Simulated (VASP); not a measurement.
# A VASP study of MnSb (PBE + U): structure first, properties next, part 13 of 13

What structure does MnSb take at this level, and what are its properties? The start is a cell from a database of measured crystal structures.

VASP 6.6.1, plane waves and PAW; the level of theory is named at each step.

Still holding for the runs below: The magnetic order is the lowest of the few collinear ones that converged above; longer or canted patterns were not tried. Spin-orbit coupling is off here; with elements this heavy it splits and shifts levels by tenths of an eV or more. A U on the itinerant d states of such a compound is hard to justify; it moves the bands at the Fermi level and favours large moments.

So far, pressure (GPa): step 2 (magnetic order: ferromagnetic) 7.32; step 15 (volume scan with PBE + U, volume scale 0.98) 1.18; step 17 (volume scan with PBE + U, volume scale 1.02) -1.03; step 18 (volume scan with PBE + U, volume scale 1.04) -1.97; step 19 (volume scan with PBE + U, volume scale 1.06) -2.82. The relaxed cell has a = 4.274, c = 6.078 Å (conventional setting).

The database entry behind the starting cell differs from later determinations by our own check (a about 0.5 % long), so it need not match the best structure at ambient conditions.

**22. Independent-particle dielectric function (PBE + U)**

This step: PBE, DFT+U (Mn d 4 eV), spin-polarised from a ferromagnetic start; plane waves and PAW (Mn_pv, Sb) (VASP 6.6.1).

LOPTICS sums transitions from filled to empty bands. The mesh is finer than in the run before. NBANDS is raised for it.

Input file INCAR:

```
SYSTEM = MnSb
PREC = Accurate
ENCUT = 400
EDIFF = 1E-06
NELM = 100
ISMEAR = 0
SIGMA = 0.05
LREAL = .FALSE.
ALGO = Normal
GGA = PE
NBANDS = 50
ISPIN = 2
MAGMOM = 4.328 4.328 -0.205 -0.205
LDAU = .TRUE.
LDAUTYPE = 2
LDAUL = 2 -1
LDAUU = 4 0
LDAUJ = 0 0
LDAUPRINT = 1
LASPH = .TRUE.
LMAXMIX = 4
LORBIT = 11
LWAVE = .FALSE.
LCHARG = .FALSE.
KPAR = 8
LOPTICS = .TRUE.
NEDOS = 1500
CSHIFT = 0.1
```

Input file POSCAR:

```
MnSb
1.0
    4.2740251999      0.0000000000      0.0000000000
   -2.1370125999      3.7014143995      0.0000000000
    0.0000000000      0.0000000000      6.0776023387
Mn Sb
2 2
Direct
    0.0000000000      0.0000000000      0.0000000000
    0.0000000000      0.0000000000      0.5000000000
    0.3333333333      0.6666666667      0.2500000000
    0.6666666667      0.3333333333      0.7500000000
```

Input file KPOINTS:

```
Automatic mesh
0
Gamma
9 9 6
0 0 0
```

Potentials, in the order of the species: Mn_pv and Sb (PBE family, release 64).

Launch:

```
$ mpirun -np 8 vasp_std
```

The program printed:

```text
[... set-up lines as in an earlier step ...]
 entering main loop
       N       E                     dE             d eps       ncg     rms          rms(c)
DAV:   1     0.309693840125E+03    0.30969E+03   -0.14647E+04 10304   0.577E+02
DAV:   2    -0.117374170781E+01   -0.31087E+03   -0.29026E+03  9784   0.206E+02
DAV:   3    -0.214865266042E+02   -0.20313E+02   -0.19849E+02 11272   0.607E+01
DAV:   4    -0.218036373984E+02   -0.31711E+00   -0.31670E+00 11042   0.763E+00
DAV:   5    -0.218093921194E+02   -0.57547E-02   -0.57538E-02 10958   0.105E+00    0.123E+01
DAV:   6    -0.224067515207E+02   -0.59736E+00   -0.76701E+00 10970   0.256E+01    0.170E+01
DAV:   7    -0.224811575595E+02   -0.74406E-01   -0.13062E+00 10862   0.853E+00    0.673E+00
DAV:   8    -0.224701810939E+02    0.10976E-01   -0.14675E-01 11192   0.251E+00    0.362E+00
DAV:   9    -0.224647430924E+02    0.54380E-02   -0.43076E-02 10508   0.118E+00    0.949E-01
DAV:  10    -0.224693524158E+02   -0.46093E-02   -0.79305E-03 10524   0.597E-01    0.312E-01
DAV:  11    -0.224698270065E+02   -0.47459E-03   -0.11532E-03 11078   0.175E-01    0.138E-01
DAV:  12    -0.224698804007E+02   -0.53394E-04   -0.25543E-04 10558   0.114E-01    0.808E-02
DAV:  13    -0.224699290559E+02   -0.48655E-04   -0.49235E-05 10746   0.353E-02    0.258E-02
DAV:  14    -0.224699312111E+02   -0.21551E-05   -0.83933E-06 11018   0.140E-02    0.102E-02
DAV:  15    -0.224699312479E+02   -0.36795E-07   -0.19118E-06  9666   0.810E-03
   1 F= -.22469931E+02 E0= -.22469164E+02  d E =-.153385E-02  mag=     8.2121
 optical routines
 imaginary and real dielectric function
 recalculating local potential from charge density
 direction            1
 direction            2
 direction            3
```

Elapsed: 44 s, on 8 MPI ranks of Intel Xeon 6975P-C (Granite Rapids), shared host; peak memory 5.1 GiB; 5.7 min of CPU time.

OUTCAR, selected parts (step 22):

```text
   k-points           NKPTS =     48   k-points in BZ     NKDIM =     48   number of bands    NBANDS=     50

   NELECT =      36.0000    total number of electrons

atom =   1  type =  1  l = 2

 onsite density matrix

spin component  1

  0.9155 -0.0000 -0.0000  0.0092  0.0000
 -0.0000  0.9138 -0.0000  0.0000  0.0092
 -0.0000 -0.0000  0.9191 -0.0000 -0.0000
  0.0092  0.0000 -0.0000  0.9138  0.0000
  0.0000  0.0092 -0.0000  0.0000  0.9155

spin component  2

  0.0585  0.0000 -0.0000 -0.0516 -0.0000
  0.0000  0.0872  0.0000  0.0000 -0.0516
 -0.0000  0.0000  0.0381  0.0000 -0.0000
 -0.0516  0.0000  0.0000  0.0872 -0.0000
 -0.0000 -0.0516 -0.0000 -0.0000  0.0585

 occupancies and eigenvectors

  o =  0.0193  v =  0.0000  0.0000  0.0000  0.0000  0.0000  0.4001 -0.5230  0.0000  0.3039 -0.6885      0.0000  0.0000  0.0000  0.0000  0.0000  0.0000  0.0000  0.0000  0.0000  0.0000
  o =  0.0193  v =  0.0000  0.0000  0.0000  0.0000  0.0000  0.6885  0.3039  0.0000  0.5230  0.4001      0.0000  0.0000  0.0000  0.0000  0.0000  0.0000  0.0000  0.0000  0.0000  0.0000
  o =  0.0381  v =  0.0000  0.0000  0.0000  0.0000  0.0000  0.0000  0.0000 -1.0000  0.0000  0.0000      0.0000  0.0000  0.0000  0.0000  0.0000  0.0000  0.0000  0.0000  0.0000  0.0000
  o =  0.1264  v =  0.0000  0.0000  0.0000  0.0000  0.0000  0.3047  0.6879 -0.0000 -0.4012 -0.5225      0.0000  0.0000  0.0000  0.0000  0.0000  0.0000  0.0000  0.0000  0.0000  0.0000
  o =  0.1264  v =  0.0000  0.0000  0.0000  0.0000  0.0000 -0.5225  0.4012  0.0000  0.6879 -0.3047      0.0000  0.0000  0.0000  0.0000  0.0000  0.0000  0.0000  0.0000  0.0000  0.0000
  o =  0.9054  v =  0.3396  0.6382  0.0000 -0.3724 -0.5820  0.0000  0.0000  0.0000  0.0000  0.0000      0.0000  0.0000  0.0000  0.0000  0.0000  0.0000  0.0000  0.0000  0.0000  0.0000
  o =  0.9054  v = -0.5820  0.3724 -0.0000  0.6382 -0.3396  0.0000  0.0000  0.0000  0.0000  0.0000      0.0000  0.0000  0.0000  0.0000  0.0000  0.0000  0.0000  0.0000  0.0000  0.0000
  o =  0.9191  v = -0.0000 -0.0000 -1.0000 -0.0000 -0.0000  0.0000  0.0000  0.0000  0.0000  0.0000      0.0000  0.0000  0.0000  0.0000  0.0000  0.0000  0.0000  0.0000  0.0000  0.0000
  o =  0.9238  v =  0.3724 -0.5820 -0.0000  0.3396 -0.6382  0.0000  0.0000  0.0000  0.0000  0.0000      0.0000  0.0000  0.0000  0.0000  0.0000  0.0000  0.0000  0.0000  0.0000  0.0000
  o =  0.9238  v =  0.6382  0.3396 -0.0000  0.5820  0.3724  0.0000  0.0000  0.0000  0.0000  0.0000      0.0000  0.0000  0.0000  0.0000  0.0000  0.0000  0.0000  0.0000  0.0000  0.0000

atom =   2  type =  1  l = 2

 onsite density matrix

spin component  1

  0.9155  0.0000 -0.0000 -0.0092  0.0000
  0.0000  0.9138  0.0000  0.0000 -0.0092
 -0.0000  0.0000  0.9191  0.0000 -0.0000
 -0.0092  0.0000  0.0000  0.9138 -0.0000
  0.0000 -0.0092 -0.0000 -0.0000  0.9155

spin component  2

  0.0585 -0.0000 -0.0000  0.0516 -0.0000
 -0.0000  0.0872 -0.0000  0.0000  0.0516
 -0.0000 -0.0000  0.0381 -0.0000 -0.0000
  0.0516  0.0000 -0.0000  0.0872  0.0000
 -0.0000  0.0516 -0.0000  0.0000  0.0585

 occupancies and eigenvectors

  o =  0.0193  v =  0.0000  0.0000  0.0000  0.0000  0.0000  0.4014  0.5224  0.0000 -0.3049 -0.6878      0.0000  0.0000  0.0000  0.0000  0.0000  0.0000  0.0000  0.0000  0.0000  0.0000
  o =  0.0193  v =  0.0000  0.0000  0.0000  0.0000  0.0000  0.6878 -0.3049  0.0000 -0.5224  0.4014      0.0000  0.0000  0.0000  0.0000  0.0000  0.0000  0.0000  0.0000  0.0000  0.0000
  o =  0.0381  v =  0.0000  0.0000  0.0000  0.0000  0.0000  0.0000 -0.0000 -1.0000 -0.0000  0.0000      0.0000  0.0000  0.0000  0.0000  0.0000  0.0000  0.0000  0.0000  0.0000  0.0000
  o =  0.1264  v =  0.0000  0.0000  0.0000  0.0000  0.0000  0.3048 -0.6879 -0.0000  0.4012 -0.5225      0.0000  0.0000  0.0000  0.0000  0.0000  0.0000  0.0000  0.0000  0.0000  0.0000
  o =  0.1264  v =  0.0000  0.0000  0.0000  0.0000  0.0000 -0.5225 -0.4012  0.0000 -0.6879 -0.3048      0.0000  0.0000  0.0000  0.0000  0.0000  0.0000  0.0000  0.0000  0.0000  0.0000
  o =  0.9054  v =  0.3396 -0.6382  0.0000  0.3724 -0.5820  0.0000  0.0000  0.0000  0.0000  0.0000      0.0000  0.0000  0.0000  0.0000  0.0000  0.0000  0.0000  0.0000  0.0000  0.0000
  o =  0.9054  v = -0.5820 -0.3724 -0.0000 -0.6382 -0.3396  0.0000  0.0000  0.0000  0.0000  0.0000      0.0000  0.0000  0.0000  0.0000  0.0000  0.0000  0.0000  0.0000  0.0000  0.0000
  o =  0.9191  v = -0.0000  0.0000 -1.0000  0.0000 -0.0000  0.0000  0.0000  0.0000  0.0000  0.0000      0.0000  0.0000  0.0000  0.0000  0.0000  0.0000  0.0000  0.0000  0.0000  0.0000
  o =  0.9238  v =  0.3724  0.5820 -0.0000 -0.3396 -0.6382  0.0000  0.0000  0.0000  0.0000  0.0000      0.0000  0.0000  0.0000  0.0000  0.0000  0.0000  0.0000  0.0000  0.0000  0.0000
  o =  0.9238  v =  0.6382 -0.3396 -0.0000 -0.5820  0.3724  0.0000  0.0000  0.0000  0.0000  0.0000      0.0000  0.0000  0.0000  0.0000  0.0000  0.0000  0.0000  0.0000  0.0000  0.0000

 E-fermi :   6.5975

 spin component 1
 k-point     1 :       0.0000    0.0000    0.0000
  band No.  band energies     occupation
    ...
     15       1.8009      1.00000
     16       1.8009      1.00000
     17       2.1777      1.00000
     18       2.1777      1.00000
     19       3.5623      1.00000
     20       7.0287      0.00000
     21       7.0287      0.00000
     22       7.9457      0.00000
     23       7.9457      0.00000
     24       8.8841      0.00000
    ...

 k-point     2 :       0.1111    0.0000    0.0000
  band No.  band energies     occupation
    ...
     17       2.1640      1.00000
     18       2.1770      1.00000
     19       3.5736      1.00000
     20       5.8199      1.00000
     21       6.5091      0.99380
     22       7.2802      0.00000
     23       8.2814      0.00000
     24       8.7891      0.00000
     25      10.1219      0.00000
     26      10.5118      0.00000
    ...

  Total       -0.2410111     -0.2410111      0.5227282     -0.0000000      0.0000000      0.0000000
  in kB       -4.0161566     -4.0161566      8.7106279     -0.0000000      0.0000000      0.0000000
  external PRESSURE =       0.2261049 kB  Pullay stress =       0.0000000 kB

 POSITION                                       TOTAL-FORCE (eV/Angst)
 -----------------------------------------------------------------------------------
      0.00000      0.00000      0.00000         0.000000      0.000000      0.000000
      0.00000      0.00000      3.03880         0.000000      0.000000      0.000000
     -0.00000      2.46761      1.51940        -0.000000      0.000000     -0.000000
      2.13701      1.23380      4.55820         0.000000     -0.000000     -0.000000
 -----------------------------------------------------------------------------------
    total drift:                               -0.000000      0.000000     -0.000000

  FREE ENERGIE OF THE ION-ELECTRON SYSTEM (eV)
  ---------------------------------------------------
  free  energy   TOTEN  =       -22.4699312479 eV

  energy  without entropy=      -22.4683973968  energy(sigma->0) =      -22.46916432

 plasma frequency squared (from intraband transitions) (eV^2)
  --------------------------------------------------------------------------------------
      13.934       0.000       0.000
       0.000      13.934       0.000
       0.000       0.000      46.420

 magnetization (x)
# of ion       s       p       d       tot
------------------------------------------
    1        0.051   0.030   4.239   4.319
    2        0.051   0.030   4.239   4.319
    3        0.018  -0.234   0.004  -0.213
    4        0.018  -0.234   0.004  -0.213
--------------------------------------------------
tot          0.136  -0.409   8.485   8.212

[... 8 parts as in an earlier step ...]

[... 13 further parts left out ...]
```

These are independent-particle spectra without excitons or local fields, and fine structure depends on the mesh and on CSHIFT. The intraband (Drude) part is not in this spectrum.

This step gave:

```
bands                                             : 50
irreducible k-points                              : 48
free energy (TOTEN)                               : -22.47 eV
energy at zero smearing                           : -22.47 eV
Fermi energy                                      : 6.598 eV
pressure                                          : 0.02261 GPa
moment of the cell, from the last line of the log : 8.212 μB
```

Spin moment in the PAW sphere by atom:

```tsv
atom	spin moment in the PAW sphere (μB)
Mn1	4.32
Mn2	4.32
Sb3	-0.21
Sb4	-0.21
```

The imaginary dielectric function has structure finer than the step of the table below, so its rows give means over 1 eV, whole bins alone (the curve runs from 0 to 25.0 eV). Peaks (eV: height): xx 0.2: 219; zz 0.7: 41.2, 1.3: 19.0, 2.5: 14.8.

Table of imaginary dielectric function by photon energy; means over each step:

```tsv
photon energy (eV)	xx	zz
1	28.9	24.3
2	13.0	13.0
3	12.0	11.5
4	9.57	8.68
5	8.49	7.50
6	4.88	4.13
7	3.47	2.98
8	2.43	2.73
9	1.74	1.79
10	1.24	1.37
11	0.939	1.16
12	0.717	0.811
13	0.527	0.548
14	0.413	0.463
15	0.339	0.374
16	0.330	0.337
17	0.284	0.266
18	0.244	0.229
19	0.210	0.197
20	0.185	0.183
21	0.154	0.139
22	0.127	0.118
23	0.106	0.0905
24	0.0696	0.0631
```

Real dielectric function against photon energy:

```tsv
photon energy (eV)	xx	zz
0	276	39.2
1	-11.9	1.20
2	6.27	7.13
3	2.29	1.95
4	0.738	0.936
5	-5.08	-3.75
6	-2.70	-2.47
7	-1.92	-1.05
8	-2.14	-1.52
9	-1.57	-1.24
10	-1.13	-0.749
11	-0.894	-0.822
12	-0.586	-0.649
13	-0.362	-0.275
14	-0.191	-0.127
15	-0.0162	0.0409
16	0.130	0.174
17	0.189	0.206
18	0.248	0.289
19	0.326	0.343
20	0.390	0.425
21	0.423	0.472
22	0.457	0.500
23	0.491	0.527
24	0.527	0.548
```

**23. What came out**

| Item | Value |
| --- | --- |
| relaxed volume | 24.04 Å³/atom |
| relaxed conventional cell a, b, c | 4.274, 4.274, 6.078 Å; angles 90.0, 90.0, 120.0° |
| space group after relaxing, within 0.02 Å | P6_3/mmc (No. 194) |
| moment of the cell (9×9×6 mesh) | 8.14 μB |
| largest site moment (9×9×6 mesh) | 4.31 μB on Mn1 |
| band gap | none, a metal |
| DOS at the Fermi level | 1.18 states/eV/cell |
| bulk modulus from the fit | 53.5 GPa |
| volume from the fit | 24.2 Å³/atom |

In words: With PBE + U, MnSb relaxes to 24.04 Å³/atom in space group P6_3/mmc, comes out as a metal, keeps moments of up to 4.31 μB (9×9×6 mesh) and has a bulk modulus of 53.5 GPa at fixed shape and positions, an upper bound. Against the listed cell the volume lies +11.5 % (a +3.0 %, c +5.1 %). Of 5 collinear starts at PBE + U, the lowest ends ferromagnetic. Bands along the symmetry lines (PBE + U), spin up: Of the bands kept, 5 cross the Fermi level on this path. Bands along the symmetry lines (PBE + U), spin down: Of the bands kept, 3 cross the Fermi level on this path. Spin-orbit coupling is left out, and with elements this heavy it would split and shift bands near the Fermi level. The k-sampling is coarse for a metal, so the Fermi level, moments, pressures and the shape of the cell carry errors. Only a few collinear orders were tried, on the cell as listed. In such a metal, moments, volume and the states at the Fermi level hinge on the chosen U. No search among competing phases was made, and a listed structure need not be the one stable at ambient conditions. All values are for a static lattice at zero temperature.

[Lines on the potential files, build, host, timing and source positions are cut from VASP's logs without a mark.]

[Logs are printed without paths, hosts, clocks, repeated set-up lines and the standing remarks that a program may print on its own settings, such as how far it seeks lower states.]

[Hosts, paths, dates, database ids (printed as entryN), source tags and the programs' standing remarks are cut or masked in the printed files.]

[A measured line is paired with the nearest computed mode of its activity, which favours agreement.]

[In band tables of VASP the shares of atoms and orbitals are scaled to a sum of 1 inside the atoms' spheres.]
